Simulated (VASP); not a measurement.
# Dielectric function of MgTe, part 3 of 3

Aim: the dielectric function of MgTe for independent particles, and its static limit with local fields. The cell is of the wurtzite type, one of the forms listed for this formula. The start is a cell from a database of measured crystal structures.

VASP 6.6.1, plane waves and PAW; the level of theory is named at each step.

So far. Step 2 (Ground state): The cell has a gap of 2.55 eV on this mesh and a pressure of +2.4 GPa, which holds the misfit of the given cell and coordinates with this functional, and any error of cutoff, mesh and data sets. Spin-orbit coupling is left out, which can shift or reorder these edges. Forces of up to 0.24 eV/Å remain in these settings. Step 4 (Static response with local fields): The mean electronic (clamped-ion) dielectric constant is 5.52.

## (5) Spectrum at PBE+SOC

This step: PBE, spin-orbit coupling; plane waves and PAW (Te, Mg) (VASP 6.6.1).

The spectrum is made again with PBE and spin-orbit coupling, on a coarser mesh.

File INCAR:

```
SYSTEM = MgTe
PREC = Accurate
ENCUT = 400
EDIFF = 1E-07
NELM = 100
ISMEAR = 0
SIGMA = 0.05
LREAL = .FALSE.
ALGO = Normal
GGA = PE
LNONCOLLINEAR = .TRUE.
MAGMOM = 0 0 0 0 0 0 0 0 0 0 0 0
NBANDS = 136
GGA_COMPAT = .FALSE.
LASPH = .TRUE.
LSORBIT = .TRUE.
LWAVE = .FALSE.
LCHARG = .FALSE.
KPAR = 4
LOPTICS = .TRUE.
NEDOS = 2000
CSHIFT = 0.1
```

File POSCAR:

```
MgTe
1.0
    4.5200000000      0.0000000000      0.0000000000
   -2.2600000000      3.9144348251      0.0000000000
    0.0000000000      0.0000000000      7.3300000000
Te Mg
2 2
Direct
    0.6666666667      0.3333333333      0.8850000000
    0.3333333333      0.6666666667      0.3850000000
    0.6666666667      0.3333333333      0.5000000000
    0.3333333333      0.6666666667      0.0000000000
```

File KPOINTS:

```
Automatic mesh
0
Gamma
6 6 4
0 0 0
```

Potentials, in the order of the species: Te and Mg (PBE family, release 64).

The run is started by

```sh
> mpirun -np 4 vasp_ncl
```

What it wrote:

```text
[... set-up lines as in an earlier step ...]
 entering main loop
       N       E                     dE             d eps       ncg     rms          rms(c)
DAV:   1     0.516389324705E+02    0.51639E+02   -0.31758E+03  7616   0.147E+02
DAV:   2    -0.102428676162E+02   -0.61882E+02   -0.56363E+02  9232   0.441E+01
DAV:   3    -0.132554412146E+02   -0.30126E+01   -0.29681E+01  9224   0.980E+00
DAV:   4    -0.132901762365E+02   -0.34735E-01   -0.34718E-01  9016   0.996E-01
DAV:   5    -0.132909124304E+02   -0.73619E-03   -0.73615E-03  8968   0.151E-01    0.558E+00
DAV:   6    -0.129553943777E+02    0.33552E+00   -0.26951E-02  8648   0.607E-01    0.349E+00
DAV:   7    -0.129050863092E+02    0.50308E-01   -0.65018E-02  9136   0.425E-01    0.263E+00
DAV:   8    -0.129132955918E+02   -0.82093E-02   -0.13225E-02  9128   0.223E-01    0.949E-01
DAV:   9    -0.129140716327E+02   -0.77604E-03   -0.17248E-03  8576   0.105E-01    0.263E-01
DAV:  10    -0.129140183911E+02    0.53242E-04   -0.36918E-04  8672   0.283E-02    0.647E-02
DAV:  11    -0.129141050428E+02   -0.86652E-04   -0.16955E-05  8752   0.685E-03    0.428E-02
DAV:  12    -0.129142150786E+02   -0.11004E-03   -0.83748E-05  8480   0.152E-02    0.225E-02
DAV:  13    -0.129142160366E+02   -0.95803E-06   -0.27659E-06  8672   0.242E-03    0.573E-03
DAV:  14    -0.129142170312E+02   -0.99457E-06   -0.15970E-06  8448   0.205E-03    0.473E-03
DAV:  15    -0.129142172899E+02   -0.25864E-06   -0.51015E-08  9520   0.363E-04    0.261E-03
DAV:  16    -0.129142174037E+02   -0.11388E-06   -0.28054E-09  7312   0.895E-05    0.157E-03
DAV:  17    -0.129142175877E+02   -0.18396E-06   -0.82242E-09  8056   0.146E-04    0.142E-04
DAV:  18    -0.129142175907E+02   -0.30278E-08   -0.32109E-10  4504   0.295E-05
   1 F= -.12914218E+02 E0= -.12914218E+02  d E =-.158087E-10  mag=    -0.0000     0.0000     0.0000
 optical routines
 imaginary and real dielectric function
 recalculating local potential from charge density
 direction            1
 direction            2
 direction            3
```

Wall time 2.4 min (4 MPI ranks of Intel Xeon 6975P-C (Granite Rapids), shared host); peak memory 3 GiB.

From OUTCAR (step 5):

```text
   k-points           NKPTS =     28   k-points in BZ     NKDIM =     28   number of bands    NBANDS=    136

   NELECT =      16.0000    total number of electrons

 E-fermi :   2.7182

 k-point     1 :       0.0000    0.0000    0.0000
  band No.  band energies     occupation
    ...
     12       1.8748      1.00000
     13       2.4083      1.00000
     14       2.4083      1.00000
     15       2.5162      1.00000
     16       2.5162      1.00000
     17       4.8455      0.00000
     18       4.8455      0.00000
     19       5.1908      0.00000
     20       5.1908      0.00000
     21       7.4695      0.00000
    ...

  Total        2.3531196      2.3531196      1.2263810      0.0000000      0.0000000     -0.0000000
  in kB       29.0698713     29.0698713     15.1504148      0.0000000      0.0000000     -0.0000000
  external PRESSURE =      24.4300525 kB  Pullay stress =       0.0000000 kB

 POSITION                                       TOTAL-FORCE (eV/Angst)
 -----------------------------------------------------------------------------------
      2.26000      1.30481      6.48705        -0.000000      0.000000     -0.234637
     -0.00000      2.60962      2.82205         0.000000     -0.000000     -0.234637
      2.26000      1.30481      3.66500         0.000000     -0.000000      0.234637
     -0.00000      2.60962      0.00000        -0.000000      0.000000      0.234637
 -----------------------------------------------------------------------------------
    total drift:                                0.000000     -0.000000      0.000058

  FREE ENERGIE OF THE ION-ELECTRON SYSTEM (eV)
  ---------------------------------------------------
  free  energy   TOTEN  =       -12.9142175907 eV

  energy  without entropy=      -12.9142175907  energy(sigma->0) =      -12.91421759

 plasma frequency squared (from intraband transitions) (eV^2)
  --------------------------------------------------------------------------------------
       0.000       0.000       0.000
       0.000       0.000       0.000
       0.000       0.000       0.000

 Spin-Orbit-Coupling matrix elements
 Ion:    1  E_soc:     -0.1778913
 Ion:    2  E_soc:     -0.1778913
 Ion:    3  E_soc:     -0.0001656
 Ion:    4  E_soc:     -0.0001656

[... 7 parts as in an earlier step ...]

[... 8 further parts left out ...]
```

LASPH is switched on together with spin-orbit coupling, so the change from the scalar run holds both.

Numbers from this step:

```
free energy (TOTEN)            : -12.91 eV
Fermi energy                   : 2.718 eV
pressure                       : 2.443 GPa
gap on the k-mesh              : 2.329 eV
least direct gap on the k-mesh : 2.329 eV
```

On-site spin-orbit energy by atom:

```tsv
atom	on-site spin-orbit energy (eV)
Te1	-0.178
Te2	-0.178
Mg3	0.000
Mg4	0.000
```

The imaginary dielectric function has structure finer than the step of the table below, so its rows give means over 0.5 eV, whole bins alone (the curve runs from 0 to 25.0 eV). Peaks (eV: height): xx 4.43: 21.3; zz 4.38: 20.1.

Absorption under the direct gap is the tail of the CSHIFT broadening, and fine structure depends on the mesh. The imaginary dielectric function by photon energy; means over each step:

```tsv
photon energy (eV)	xx	zz
0.5	0.0232	0.0241
1.0	0.0511	0.0536
1.5	0.0939	0.102
2.0	0.231	0.356
2.5	0.718	0.800
3.0	1.10	0.824
3.5	3.91	3.98
4.0	7.61	8.16
4.5	15.9	15.5
5.0	8.39	9.93
5.5	8.48	9.82
6.0	9.27	7.28
6.5	8.17	6.60
7.0	5.46	5.21
7.5	3.11	3.56
8.0	2.51	2.64
8.5	1.81	1.84
9.0	1.76	1.49
9.5	1.09	1.19
10.0	0.911	0.922
10.5	0.781	0.771
11.0	0.655	0.759
11.5	0.460	0.485
12.0	0.478	0.415
12.5	0.436	0.505
13.0	0.455	0.396
13.5	0.329	0.320
14.0	0.325	0.350
14.5	0.443	0.348
15.0	0.335	0.280
15.5	0.264	0.318
16.0	0.212	0.219
16.5	0.201	0.217
17.0	0.184	0.194
17.5	0.162	0.174
18.0	0.152	0.155
18.5	0.135	0.130
19.0	0.114	0.125
19.5	0.104	0.0961
20.0	0.0881	0.0829
20.5	0.0817	0.0662
21.0	0.0659	0.0669
21.5	0.0576	0.0606
22.0	0.0443	0.0528
22.5	0.0427	0.0503
23.0	0.0373	0.0348
23.5	0.0302	0.0284
24.0	0.0234	0.0279
24.5	0.0203	0.0230
```

The real dielectric function by photon energy:

```tsv
photon energy (eV)	xx	zz
0	6.14	6.17
1	6.38	6.42
2	7.38	7.53
3	9.88	9.67
4	13.1	13.8
5	1.21	2.46
6	-0.694	-2.49
7	-4.38	-3.71
8	-2.28	-3.08
9	-1.63	-1.39
10	-1.20	-1.28
11	-0.757	-0.821
12	-0.393	-0.328
13	-0.166	-0.245
14	0.0434	0.0583
15	0.00547	0.132
16	0.159	0.191
17	0.272	0.280
18	0.351	0.337
19	0.382	0.384
20	0.458	0.453
21	0.509	0.521
22	0.559	0.571
23	0.600	0.597
24	0.636	0.643
```

## (6) Results

```yaml
pbe_independent_particles: eps xx at zero frequency 5.98, centre of weight of eps2 xx, over the range kept, at 6.31 eV, mesh 8×8×5
pbe_with_spin_orbit_coupling_independent_particles: eps xx at zero frequency 6.14, centre of weight of eps2 xx, over the range kept, at 6.25 eV, mesh 6×6×4
pbe_with_local_fields: eps 5.47, 5.47, 5.63
```

Local fields, and the bands above those summed, take the mean static value from 6.02 to 5.52. Excitons and quasiparticle shifts are absent, so the onset can't be set against measurement and its shape can differ. The atoms weren't relaxed and carry forces of up to 0.24 eV/Å at PBE in the first static run, so the numbers belong to the given coordinates, and a relaxation would change them.

[Lines on the potential files, build, host, timing and source positions are cut from VASP's logs without a mark.]

[Logs are printed without paths, hosts, clocks, repeated set-up lines and the standing remarks that a program may print on its own settings, such as how far it seeks lower states.]

[Hosts, paths, dates, database ids (printed as entryN), source tags and the programs' standing remarks are cut or masked in the printed files.]
